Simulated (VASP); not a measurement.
# HfRu (P4mm) in VASP: notebook

HfRu is run at these levels: PBEsol; tasks: single point.

Program: VASP 6.6.1. These are calculated values, not measurements. Logs are shortened: lines on timing, memory, paths and dates and some standing lists are left out, and cuts for length are marked.

## 1. The cell of the first run

Symmetry: P4mm, No. 99, tetragonal system. The conventional cell has a = 3.225 Å, b = 3.225 Å, c = 3.225 Å, α = 90.00°, β = 90.00°, γ = 90.00°. Hf (site symmetry 4mm) has 8 Ru at 2.63 to 2.98 Å and 6 Hf at 3.23 Å within 3.5 Å. Within 3.5 Å of Ru (site symmetry 4mm) lie 8 Hf at 2.63 to 2.98 Å and 6 Ru at 3.23 Å.

## 2. Single point, PBEsol

Contents of INCAR:

```
SYSTEM = HfRu
ALGO     = Fast           ! electronic algorithm
EDIFF    = 1E-6           ! SCF threshold, eV
ENCUT    = 520            ! plane-wave cutoff, eV
GGA      = PS             ! functional
ISIF     = 2              ! what is computed and relaxed
ISMEAR   = 0              ! smearing method
LASPH    = .True.         ! aspherical terms in the spheres
LCHARG   = .True.         ! write CHGCAR
LELF     = .True.         ! ELF
LREAL    = .False.        ! projectors in reciprocal space
LVHAR    = .True.       
LWAVE    = .False.        ! write WAVECAR
NBANDS   = 19             ! bands
NELM     = 100            ! most SCF steps
PREC     = Accurate       ! precision mode
SIGMA    = 0.15           ! smearing width, eV
```

Contents of KPOINTS:

```
k-points
0
Gamma
  14 14 14
  0 0 0
```

Contents of POSCAR:

```
HfRu
1.0
    3.2250000000      0.0000000000      0.0000000000
    0.0000000000      3.2250000000      0.0000000000
    0.0000000000      0.0000000000      3.2250000000
Hf Ru
1 1
Direct
    0.0000000000      0.0000000000      0.0000000000
    0.5930232558      0.5000000000      0.5000000000
```

Potentials or basis: VASP PAW PBE potentials, release 64 (Hf_pv, Ru_pv).

Started as:

```bash
cat potpaw_PBE.64/Hf_pv/POTCAR potpaw_PBE.64/Ru_pv/POTCAR > POTCAR
mpirun -np 1 vasp_std > vasp.out
```

OUTCAR:

```text
SYSTEM = HfRu
   EDIFF = 1E-6
   ENCUT = 520
   GGA = PS
   ISIF = 2
   ISMEAR = 0
   LASPH = .True.
   LREAL = .False.
   NELM = 100
   PREC = Accurate

 ion  position               nearest neighbor table
   1  0.000  0.000  0.000-   2 2.63   2 2.63   2 2.63   2 2.63   2 2.98   2 2.98   2 2.98   2 2.98

   2  0.593  0.500  0.500-   1 2.63   1 2.63   1 2.63   1 2.63   1 2.98   1 2.98   1 2.98   1 2.98

  LATTYP: Found a simple cubic cell.
 ALAT       =     3.2250000000

  Lattice vectors:

 A1 = (   3.2250000000,   0.0000000000,   0.0000000000)
 A2 = (   0.0000000000,   3.2250000000,   0.0000000000)
 A3 = (   0.0000000000,   0.0000000000,   3.2250000000)

Analysis of symmetry for initial positions (statically):
=====================================================================
 Subroutine PRICEL returns:
 Original cell was already a primitive cell.

 Routine SETGRP: Setting up the symmetry group for a
 simple cubic supercell.

 Subroutine GETGRP returns: Found  8 space group operations
 (whereof  8 operations were pure point group operations)
 out of a pool of 48 trial point group operations.

The static configuration has the point symmetry C_4v.

Analysis of symmetry for dynamics (positions and initial velocities):
=====================================================================
 Subroutine PRICEL returns:
 Original cell was already a primitive cell.

 Routine SETGRP: Setting up the symmetry group for a
 simple cubic supercell.

 Subroutine GETGRP returns: Found  8 space group operations
 (whereof  8 operations were pure point group operations)
 out of a pool of 48 trial point group operations.

The dynamic configuration has the point symmetry C_4v.

 Subroutine INISYM returns: Found  8 space group operations
 (whereof  8 operations are pure point group operations),
 and found     1 'primitive' translations

----------------------------------------------------------------------------------------

                                     Primitive cell

  volume of cell :      33.5420

  direct lattice vectors                    reciprocal lattice vectors
     3.225000000  0.000000000  0.000000000     0.310077519  0.000000000  0.000000000
     0.000000000  3.225000000  0.000000000     0.000000000  0.310077519  0.000000000
     0.000000000  0.000000000  3.225000000     0.000000000  0.000000000  0.310077519

  length of vectors
     3.225000000  3.225000000  3.225000000     0.310077519  0.310077519  0.310077519

  position of ions in fractional coordinates (direct lattice)
     0.000000000  0.000000000  0.000000000
     0.593023256  0.500000000  0.500000000

  ion indices of the primitive-cell ions
   primitive index   ion index
                 1           1
                 2           2

----------------------------------------------------------------------------------------

 KPOINTS: k-points

Automatic generation of k-mesh.
 Grid dimensions read from file:
 generate k-points for:   14   14   14

 Generating k-lattice:

  Cartesian coordinates                     Fractional coordinates (reciprocal lattice)
     0.022148394  0.000000000  0.000000000     0.071428571  0.000000000  0.000000000
     0.000000000  0.022148394  0.000000000     0.000000000  0.071428571  0.000000000
     0.000000000  0.000000000  0.022148394     0.000000000  0.000000000  0.071428571

  Length of vectors
     0.022148394  0.022148394  0.022148394

  Shift w.r.t. Gamma in fractional coordinates (k-lattice)
     0.000000000  0.000000000  0.000000000

 Subroutine IBZKPT returns following result:
 ===========================================

 Found    288 irreducible k-points:

 Following reciprocal coordinates:
            Coordinates               Weight
  0.000000  0.000000  0.000000      1.000000
  0.071429  0.000000  0.000000      2.000000
  0.000000  0.071429  0.000000      4.000000
  0.142857  0.000000  0.000000      2.000000
  0.000000  0.142857  0.000000      4.000000
  0.214286  0.000000  0.000000      2.000000
[... 16 lines left out ...]
  0.071429  0.000000  0.214286      8.000000
  0.285714  0.071429  0.000000      8.000000
 [... further k-points ...]
   k-points           NKPTS =    288   k-points in BZ     NKDIM =    288   number of bands    NBANDS=     19
   number of dos      NEDOS =    301   number of ions     NIONS =      2
   total plane-waves  NPLWV =  13824
   dimension x,y,z NGX =    24 NGY =   24 NGZ =   24
   dimension x,y,z NGXF=    48 NGYF=   48 NGZF=   48
   ions per type =               1   1
   NGX,Y,Z   is equivalent  to a cutoff of  12.37, 12.37, 12.37 a.u.
   NGXF,Y,Z  is equivalent  to a cutoff of  24.74, 24.74, 24.74 a.u.
 SYSTEM =  HfRu
   PREC   = accura    normal or accurate (medium, high low for compatibility)
   ISTART =      0    job   : 0-new  1-cont  2-samecut
   ICHARG =      2    charge: 1-file 2-atom 10-const
   ISPIN  =      1    spin polarized calculation?
   LNONCOLLINEAR =      F non collinear calculations
   LSORBIT =      F    spin-orbit coupling
   LASPH  =      T    aspherical Exc in radial PAW
   ENCUT  =  520.0 eV  38.22 Ry    6.18 a.u.   6.00  6.00  6.00*2*pi/ulx,y,z
   NELM   =    100;   NELMIN=  2; NELMDL= -5     # of ELM steps
   EDIFF  = 0.1E-05   stopping-criterion for ELM
   LREAL  =      F    real-space projection
   EDIFFG = 0.1E-04   stopping-criterion for IOM
   NSW    =      0    number of steps for IOM
   IBRION =     -1    ionic relax: 0-MD 1-quasi-New 2-CG
   NFREE  =      0    steps in history (QN), initial steepest desc. (CG)
   ISIF   =      2    stress and relaxation
   ISYM   =      2    0-nonsym 1-usesym 2-fastsym
   POTIM  = 0.5000    time-step for ionic-motion
   TEBEG  =    0.0;   TEEND  =   0.0 temperature during run
   PSTRESS=    0.0 pullay stress
   NELECT =      24.0000    total number of electrons
   NUPDOWN=      -1.0000    fix difference up-down
   EMIN   =  10.00;   EMAX   =-10.00  energy-range for DOS
   EFERMI =   0.00;   METHOD = LEGACY
   ISMEAR =     0;   SIGMA  =   0.15  broadening in eV -4-tet -1-fermi 0-gaus
   EFERMI_NEDOS =   21; number of points for ismear=-14 and -15
   IALGO  =     68    algorithm
   IMIX   =      4    mixing-type and parameters
     AMIX     =   0.40;   BMIX     =  1.00
     AMIX_MAG =   1.60;   BMIX_MAG =  1.00
  volume/ion in A,a.u.               =      16.77       113.18
  Fermi-wavevector in a.u.,A,eV,Ry     =   1.464251  2.767033 29.171312  2.144031
  Thomas-Fermi vector in A             =   2.580249
   LORBIT       =      0    0 simple, 1 ext, 2 COOP (PROOUT), +10 PAW based schemes
   GGA     = PS    functional components
   LHFCALC =     F    Hartree Fock is set to
   AEXX    =    0.0000 exact exchange contribution
   IVDW    =     0    specifies the selected vdW correction
   LEPSILON=     F    determine dielectric tensor
   LRPA    =     F    only Hartree local field effects (RPA)
 non-spin polarized calculation
 RMM-DIIS sequential band-by-band and
 Gauss-broadening in eV      SIGMA  =   0.15
  energy-cutoff  :      520.00
  volume of cell :       33.54
 maximum number of plane-waves:       922
 NGX is ok and might be reduce to    24
   NGX = 11   NGY = 11   NGZ = 11

 number of electron      24.0000001 magnetization

 Free energy of the ion-electron system (eV)
  ---------------------------------------------------
  ext. energy  EPLUGINS =         0.00000000
  ---------------------------------------------------
  free energy    TOTEN  =       -21.97116544 eV

  energy without entropy =      -21.96538012  energy(sigma->0) =      -21.96827278

 E-fermi :   8.6168     XC(G=0): -12.8635

 val. band max:        8.5927689780   @ k =   0.4286   0.5000   0.4286
 cond. band min:       8.6289343284   @ k =   0.4286   0.3571   0.5000
 fundamental gap:      0.0361653504
 Fermi energy:         8.6168130887

 k-point     1 :       0.0000    0.0000    0.0000
  band No.  band energies     occupation
      1     -34.0914      2.00000
      2     -34.0914      2.00000
      3     -34.0661      2.00000
      4     -21.9520      2.00000
      5     -21.9064      2.00000
      6     -21.9064      2.00000
[... 11 lines left out ...]
     18      17.0280      0.00000
     19      17.0280      0.00000

 k-point     2 :       0.0714    0.0000    0.0000
  band No.  band energies     occupation
      1     -34.0908      2.00000
      2     -34.0908      2.00000
      3     -34.0702      2.00000
      4     -21.9729      2.00000
      5     -21.9058      2.00000
      6     -21.9058      2.00000
[... 11 lines left out ...]
     18      17.5456      0.00000
     19      17.5646      0.00000

 k-point     3 :       0.0000    0.0714    0.0000
  band No.  band energies     occupation
      1     -34.0956      2.00000
      2     -34.0907      2.00000
      3     -34.0657      2.00000
      4     -21.9508      2.00000
      5     -21.9276      2.00000
      6     -21.9065      2.00000
[... 11 lines left out ...]
     18      16.6427      0.00000
     19      17.6725      0.00000

 k-point     4 :       0.1429    0.0000    0.0000
  band No.  band energies     occupation
      1     -34.0891      2.00000
      2     -34.0891      2.00000
      3     -34.0819      2.00000
      4     -22.0310      2.00000
      5     -21.9042      2.00000
      6     -21.9042      2.00000
[... 11 lines left out ...]
     18      16.7795      0.00000
     19      18.6968      0.00000

 k-point     5 :       0.0000    0.1429    0.0000
  band No.  band energies     occupation
      1     -34.1071      2.00000
      2     -34.0885      2.00000
      3     -34.0646      2.00000
      4     -21.9866      2.00000
      5     -21.9473      2.00000
      6     -21.9066      2.00000
[... 11 lines left out ...]
     18      15.7694      0.00000
     19      18.9821      0.00000
[... 334 lines left out ...]
      2     -34.0907      2.00000
      3     -34.0860      2.00000
      4     -22.1117      2.00000
      5     -21.9212      2.00000
      6     -21.9014      2.00000
[... 11 lines left out ...]
     18      16.0111      0.00000
     19      19.6576      0.00000

 k-point    22 :       0.0000    0.2143    0.0714
  band No.  band energies     occupation
      1     -34.1236      2.00000
      2     -34.0898      2.00000
      3     -34.0626      2.00000
      4     -22.0694      2.00000
      5     -21.9412      2.00000
      6     -21.9254      2.00000
[... 11 lines left out ...]
     18      15.2501      0.00000
     19      19.9004      0.00000

 k-point    23 :       0.0714    0.0000    0.2143
  band No.  band energies     occupation
      1     -34.1234      2.00000
      2     -34.0849      2.00000
      3     -34.0674      2.00000
      4     -22.0691      2.00000
      5     -21.9612      2.00000
      6     -21.9058      2.00000
[... 11 lines left out ...]
     18      15.3306      0.00000
     19      19.4930      0.00000

 k-point    24 :       0.2857    0.0714    0.0000
  band No.  band energies     occupation
      1     -34.1174      2.00000
      2     -34.0885      2.00000
      3     -34.0833      2.00000
      4     -22.2014      2.00000
      5     -21.9178      2.00000
      6     -21.8985      2.00000
[... 11 lines left out ...]
     18      15.2608      0.00000
     19      21.0029      0.00000

 [... further k-points ...]
[... 5 lines left out ...]
  --------------------------------------------------------------------------------------
  -------------------------------------------------------------------------------------
  Total       -0.1451451      0.5386545      0.5386545     -0.0000000     -0.0000000      0.0000000
  in kB       -6.9330410     25.7295211     25.7295211     -0.0000000     -0.0000000      0.0000000
  external PRESSURE =      14.8420004 kB  Pullay stress =       0.0000000 kB

 VOLUME and BASIS-vectors are now :
 -----------------------------------------------------------------------------
  energy-cutoff  :      520.00
  volume of cell :       33.54
      direct lattice vectors                 reciprocal lattice vectors
     3.225000000  0.000000000  0.000000000     0.310077519  0.000000000  0.000000000
     0.000000000  3.225000000  0.000000000     0.000000000  0.310077519  0.000000000
     0.000000000  0.000000000  3.225000000     0.000000000  0.000000000  0.310077519

 POSITION                                       TOTAL-FORCE (eV/Angst)
 -----------------------------------------------------------------------------------
      0.00000      0.00000      0.00000         1.759991      0.000000     -0.000000
      1.91250      1.61250      1.61250        -1.759991     -0.000000      0.000000
 -----------------------------------------------------------------------------------
    total drift:                               -0.000977     -0.000000      0.000000

  FREE ENERGIE OF THE ION-ELECTRON SYSTEM (eV)
  ---------------------------------------------------
  free  energy   TOTEN  =       -21.9711654371 eV

  energy  without entropy=      -21.9653801195  energy(sigma->0) =      -21.96827278
```

It took 2.9 min on 1 thread of Intel Xeon 8259CL, shared host; peak memory 0.29 GiB.

What came out:

* Free energy: -21.9712 eV
* Pressure: 1.5 GPa
* Largest force: 1.760 eV/Å
* Band gap on the k mesh: zero (bands 12 and 13 overlap by 0.73 eV)

Forces in eV/Å, atoms in the order of the input:
```
Hf   1.760  0.000  0.000
Ru  -1.760  0.000  0.000
```

Caveat: the cell differs from its parent crystal (all Ru atoms moved -0.300 Å, as atom 2 towards its neighbour atom 2 (Ru) at 3.225 Å); the PAW data sets were made with another functional, which shifts forces and pressure a little; spin-orbit coupling is left out, which moves the levels of the heavy elements.

(Part 1 of 2 ends here.)

The gap in the log of VASP goes by the Fermi energy; the results here count the filled bands.